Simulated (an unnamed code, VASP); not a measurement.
# CdCl2 in two plane-wave programs, part 2 of 2

One calculation is typed for both programs; each brings its own data sets and cutoff. How far apart do they land? The cell is taken from a series of VASP runs on this material, whose earlier steps may have relaxed, scaled or displaced it; both programs get it as it stands. Other levels of theory on this material are compared in a session of their own.

VASP 6.6.1 and the unnamed code.

So far. Step 2 (VASP: single point, LDA, spin-orbit coupling): The run ends at a pressure of -1.88 GPa, with forces up to 0.0052 eV/Å.

**3. The unnamed code: single point, LDA, spin-orbit coupling**

Level of this step: the unnamed code beside VASP: Kohn-Sham DFT, plane waves, LDA, spin-orbit coupling (unnamed code).

The unnamed code runs on its fully relativistic PAW (standard-fr) files.

The same cell, functional (in two slightly different forms), mesh and smearing now go to the unnamed code, which takes its cutoff from its data sets.

File input.yaml:

```yaml
crystal:
  lattice:
    - [3.857618, 0.0, 0.0]
    - [1.91618, 3.348375, 0.0]
    - [0.644674, 0.471096, 6.165453]
  atoms:
    - { symbol: Cd, position: [0.5, 0.5, 0.0] }
    - { symbol: Cl, position: [0.8119801272, 0.8019492621, 0.2241240807] }
    - { symbol: Cl, position: [0.1880198728, 0.1980507379, 0.7758759193] }
hamiltonian:
  xc: lda
  pseudopotentials: { kind: paw_fr }
magnetization:
  noncollinear: true
  spin_orbit: true
kpoints:
  mp_grid: { grid: [8, 8, 6] }
scf:
  occupations: { method: gaussian, width: 0.02 }
  n_extra_bands: 8
output:
  forces: true
  stress: true
  eigenvalues: true
```

On the command line:

```bash
dft run input.yaml --threads 2 --pin off --max-ram 4608MiB --backend cpu --events-out ev --progress --plain --runs-dir out
```

Numbers of over 12 decimals in the logs are rounded to 6 here.

Log:

```text
scf.n_extra_bands = 8 over 34 filled bands (N_el = 34.0): the run solves 42 bands
Engine: dft, aarch64-unknown-linux-gnu
Pseudopotentials: kind: paw_fr
Pseudopotential: Cd, paw_fr, valence charge 20, recommended cutoff 420 eV (normal), Cd.paw#standard-fr
Pseudopotential: Cl, paw_fr, valence charge 7, recommended cutoff 420 eV (normal), Cl.paw#standard-fr
Functional definition: SPW92
  exchange = slater_x
  correlation = pw_c
non-collinear run that drives no moment, with spin-orbit: no starting moment large enough to seed its density (crystal.atoms[].spin), no starting occupations that ask for one, no magnetisation constraint and no magnetic field, so the semilocal B_xc is pinned to zero
Crystal: 3 atoms, lattice volume = 79.638 Å³
Basis set: ecut = 420 eV, 1573 PW (Γ)
Bands: 42, of which v1, the nominal top of the filled ones, is band 34 counted from 1 (33 counted from 0)
Symmetry: 2 space group operations + 2 with time reversal
Magnetic group: BNS 2.5 (UNI 5), of the structure as read, at distance tolerance 4.3e-5 Å
k-points: 196 of 384
Projection manifold: j_resolved (fully-relativistic pseudo-atomic orbitals)
Non-local potential: Cd, projectors of the file, l = 0: 3, l = 1: 4, l = 2: 4, l = 3: 2
Non-local potential: Cl, projectors of the file, l = 0: 2, l = 1: 4, l = 2: 4
PAW form: soft (Blöchl's): semilocal exchange-correlation on the pseudo side does not see the compensation charge
PAW frozen core: Cd, regenerated for the run's functional, and the local potential with it (the file was generated under x = pbe(κ = 0.804, μ = 0.219515), c = pbe(β = 0.066725))
PAW frozen core: Cl, regenerated for the run's functional, and the local potential with it (the file was generated under x = pbe(κ = 0.804, μ = 0.219515), c = pbe(β = 0.066725))
PAW one-centre angular grid: Cd, 590 points (default); XC on 64 Gauss nodes
PAW one-centre angular grid: Cl, 110 points (default); XC on 64 Gauss nodes
Initial density: superposition of atomic densities (chi_scale 0.1, normalization cell, long waves kept (reshape's long-wave potential 0.23 eV rms))
Initial wavefunctions: pseudopotential atomic-orbital guess
Functional: x = slater, c = lda
SCF iter   1: F=—  HF=-10213.702874 eV  |F-HF|=—  |Δ(HF+E_count)|=         —  Δρ=6.90e-2  dr2=5.71e0  dr2_m=0.00e0 (ungated)  ethr=3.10e-3  |M|=0.00e0 ∫|m|=0.00e0 μB  |m|>n=0.0e0 m-floor=0.0e0 τ_xc=0.0e0  β_m=0.30  ⟨swp⟩=8.8  Hψ=21853  notcnv=0
preconditioner: auto → Resta (q_TF=auto, 2.367 Å⁻¹)  ε∞=3.5  [insulator: Δε(μ)=2.609 eV  Ē_g=13.504 eV  σ=0.020 eV  W_gap=1.00  n_scr=22 (ndim 8)  ℏωp=21.2 eV  f_vac=0.178  D(μ)=0.00/eV (n_scr^D=0)  ε∞_Penn≈3.5]
spin=Noncollinear: Resta preconditioning applied to the charge; magnetization (m_x, m_y, m_z) channels mix plain (no charge-response kernel on spin).
SCF iter   2: F=—  HF=-10212.279319 eV  |F-HF|=—  |Δ(HF+E_count)|=    1.42e0  Δρ=3.32e-2  dr2=1.57e0  dr2_m=0.00e0 (ungated)  ethr=3.10e-3  |M|=0.00e0 ∫|m|=0.00e0 μB  |m|>n=0.0e0 m-floor=0.0e0 τ_xc=0.0e0  β_m=0.45  ⟨swp⟩=3.0  Hψ=7945  notcnv=0  defer=678
SCF iter   3: F=—  HF=-10211.781457 eV  |F-HF|=—  |Δ(HF+E_count)|=   4.98e-1  Δρ=9.13e-3  dr2=4.39e-2  dr2_m=0.00e0 (ungated)  ethr=3.10e-3  |M|=0.00e0 ∫|m|=0.00e0 μB  |m|>n=0.0e0 m-floor=0.0e0 τ_xc=0.0e0  β_m=0.69  ⟨swp⟩=3.0  Hψ=6823  notcnv=0  defer=678
SCF iter   4: F=—  HF=-10211.767187 eV  |F-HF|=—  |Δ(HF+E_count)|=   1.43e-2  Δρ=1.15e-3  dr2=2.14e-3  dr2_m=0.00e0 (ungated)  ethr=1.29e-4  |M|=0.00e0 ∫|m|=0.00e0 μB  |m|>n=0.0e0 m-floor=0.0e0 τ_xc=0.0e0  β_m=0.78  ⟨swp⟩=2.3  Hψ=8551  notcnv=0  defer=686
SCF iter   5: F=—  HF=-10211.766792 eV  |F-HF|=—  |Δ(HF+E_count)|=   3.95e-4  Δρ=4.69e-4  dr2=1.74e-4  dr2_m=0.00e0 (ungated)  ethr=6.30e-6  |M|=0.00e0 ∫|m|=0.00e0 μB  |m|>n=0.0e0 m-floor=0.0e0 τ_xc=0.0e0  β_m=0.89  ⟨swp⟩=2.0  Hψ=6371  notcnv=0  defer=686
SCF iter   6: F=—  HF=-10211.766822 eV  |F-HF|=—  |Δ(HF+E_count)|=   2.92e-5  Δρ=1.80e-4  dr2=2.28e-5  dr2_m=0.00e0 (ungated)  ethr=5.13e-7  |M|=0.00e0 ∫|m|=0.00e0 μB  |m|>n=0.0e0 m-floor=0.0e0 τ_xc=0.0e0  β_m=0.81  ⟨swp⟩=2.1  Hψ=6490  notcnv=0  defer=686
SCF iter   7: F=—  HF=-10211.766829 eV  |F-HF|=—  |Δ(HF+E_count)|=   7.68e-6  Δρ=3.52e-5  dr2=1.10e-6  dr2_m=0.00e0 (ungated)  ethr=6.72e-8  |M|=0.00e0 ∫|m|=0.00e0 μB  |m|>n=0.0e0 m-floor=0.0e0 τ_xc=0.0e0  β_m=0.91  ⟨swp⟩=2.0  Hψ=5931  notcnv=0  defer=686
SCF iter   8: F=-10211.766830 eV  HF=-10211.766830 eV  |F-HF|=1.27e-11  |Δ(HF+E_count)|=   1.02e-6  Δρ=8.33e-6  dr2=5.60e-8  dr2_m=0.00e0 (ungated)  ethr=2.94e-10  |M|=0.00e0 ∫|m|=0.00e0 μB  |m|>n=0.0e0 m-floor=0.0e0 τ_xc=0.0e0  ⟨swp⟩=11.2  Hψ=19851  notcnv=0
SCF 1 converged in 8 iterations: F = -10211.766830 eV  dr2 = 5.60e-8
  greatest PAW one-centre occupation: 1.000 electrons in one spin orbital (limit 2), on the Cd atom at site 0 (counted from 0), in its partial waves of l = 0
SCF converged after 8 iterations
Magnetization: |M| = 0.0000 μB,  M = (+0.0000, +0.0000, +0.0000) μB
Absolute magnetization: 0.0000 μB (∫|m|)
  site 0: m = (+0.0000, +0.0000, +0.0000) μB, |m| = 0.0000 μB  (R = 1.08 Å)
  site 1: m = (+0.0000, +0.0000, +0.0000) μB, |m| = 0.0000 μB  (R = 1.08 Å)
  site 2: m = (+0.0000, +0.0000, +0.0000) μB, |m| = 0.0000 μB  (R = 1.08 Å)
Free energy (F): -10211.766830 eV
Harris-Foulkes:  -10211.766830 eV  (|F-HF|=1.27e-11)
Internal energy: -10211.766830 eV  (E = F + TS)
E sigma→0 (E₀):  -10211.766830 eV
Fermi energy:    4.551590 eV
--- Per-component energies (eV) ---
  E_band       = -601.027674
  E_kinetic    = 826.049208
  E_local      = -5410.812220  (includes V_loc(G=0)·N_el)
  E_nonlocal   = 101.379839
  E_hartree    = 2441.972614
  E_xc         = -385.783348
  E_vxc        = -462.242955  (∫ρ·V_xc dr)
  E_paw        = -5200.892525  (= ΣΔE_a)
  E_vpaw       = -539.360982  (= ΣTr[D̂ρ^β])
  E_aug_tail   = 0.000209  (compensation charges beyond the density's cutoff)
  E_ewald      = -2584.833323
  E_core_change = 1.152715  (= ΣΔE_core)
  E_smearing   = -0.000000  (= −TS)
  E_closure    = -0.000000  (closes the sum)
  Σ components = -10211.766830   (vs F -10211.766830, Δ=0.00e0)
--- Forces (eV/Å), atoms counted from 1 ---
  atom   1  Cd     0.00000000     0.00000000     0.00000000
  atom   2  Cl    -0.00246287     0.00199413    -0.05935021
  atom   3  Cl     0.00246287    -0.00199413     0.05935021
  max |Σ_I F_I| component: 0.00e0 eV/Å
--- Stress (GPa, compression-positive) ---
       -2.326933       0.051436      -0.002125
        0.051436      -2.394101      -0.003756
       -0.002125      -0.003756      -1.095686
  P = ⅓ Tr σ = -1.9389 GPa (-19.389 kbar)
--- Band table (eV; the first three rows and the last of 196) ---
  k-point 0: bands = [... 30 lower, 2.7248, 2.7248, 2.8023, 2.8023, 6.2453, 6.2453, 8.7736, 8.7736, ... 4 higher]
  k-point 1: bands = [... 30 lower, 2.7482, 2.7482, 2.8012, 2.8012, 6.4572, 6.4572, 8.7576, 8.7576, ... 4 higher]
  k-point 2: bands = [... 30 lower, 2.7702, 2.7702, 2.8167, 2.8167, 6.8855, 6.8855, 8.6949, 8.6949, ... 4 higher]
  k-point 195: bands = [... 30 lower, 2.4621, 2.4621, 2.6896, 2.6896, 7.5685, 7.5685, 9.8482, 9.8482, ... 4 higher]
```

The job ended after 48 s (2 threads of Arm Neoverse V1, shared host; peak memory 1.1 GiB).

In the SCF lines HF is the Harris–Foulkes energy and dr2 the Hartree energy of the density residual, in eV; the loop may stop once dr2 is under the threshold and the program's other checks hold. Hψ counts applications of the Hamiltonian.

The run ends at a pressure of -1.94 GPa, with forces up to 0.059 eV/Å.

**4. Comparison**

Known differences besides the potentials themselves: spin-orbit coupling enters by fully relativistic files in the unnamed code and inside the spheres in VASP; the two LDA forms differ slightly; the data sets hold 34 valence electrons in the unnamed code (fully relativistic PAW (standard-fr) files) and 26 in VASP; the cutoff is 420 eV in the unnamed code and 400 eV in VASP; VASP's log shows a relativistic correction to its local exchange, the unnamed code's none. Total energies have different zeros and are not compared.

Compared:

| quantity | unnamed code | VASP | difference |
| --- | --- | --- | --- |
| pressure (GPa) | -1.94 | -1.88 | -0.06 |
| gap on the k mesh (eV) | 3.387 | 3.400 | -0.012 |

At this near-relaxed geometry the largest component of a force difference is 55 meV/Å. A gap on the mesh is an upper bound, since the band edges may lie between its points.

**5. Other set-ups**

Further runs change the set-up of one program: the unnamed code's method, potentials or start, or VASP's data sets, cutoff or form of LDA. The table gives the unnamed code less VASP for each quantity, since a change that brings one quantity closer may part another.

| run | r.m.s. force difference (meV/Å) | pressure (GPa) | gap on the k mesh (eV) |
| --- | --- | --- | --- |
| as above | 26 | -0.058 | -0.012 |
| cores kept as stored | 24 | -0.037 | -0.0092 |

The further unnamed-code run took 83 s on 2 threads of Arm Neoverse V1, shared host.

**6. Summary of results**

```json
{"r.m.s. force difference (single point, LDA, spin-orbit coupling)": "26 meV/Å"}
```

What this shows: The r.m.s. force difference is 26 meV/Å (single point, LDA, spin-orbit coupling), beyond the 12 meV/Å picked in this series as the mark of a large difference. Single point, LDA, spin-orbit coupling, cores kept as stored: the difference in pressure goes from -0.058 to -0.037 GPa. 15 further runs of this series are not shown here. How closely two codes agree says nothing of how well the functional describes the real material.

[Lines on the potential files, build, host, timing and source positions are cut from VASP's logs without a mark.]

[Logs are printed without paths, hosts, clocks, repeated set-up lines and the standing remarks that a program may print on its own settings, such as how far it seeks lower states.]

[Hosts, paths, dates, database ids (printed as entryN), source tags and the programs' standing remarks are cut or masked in the printed files.]
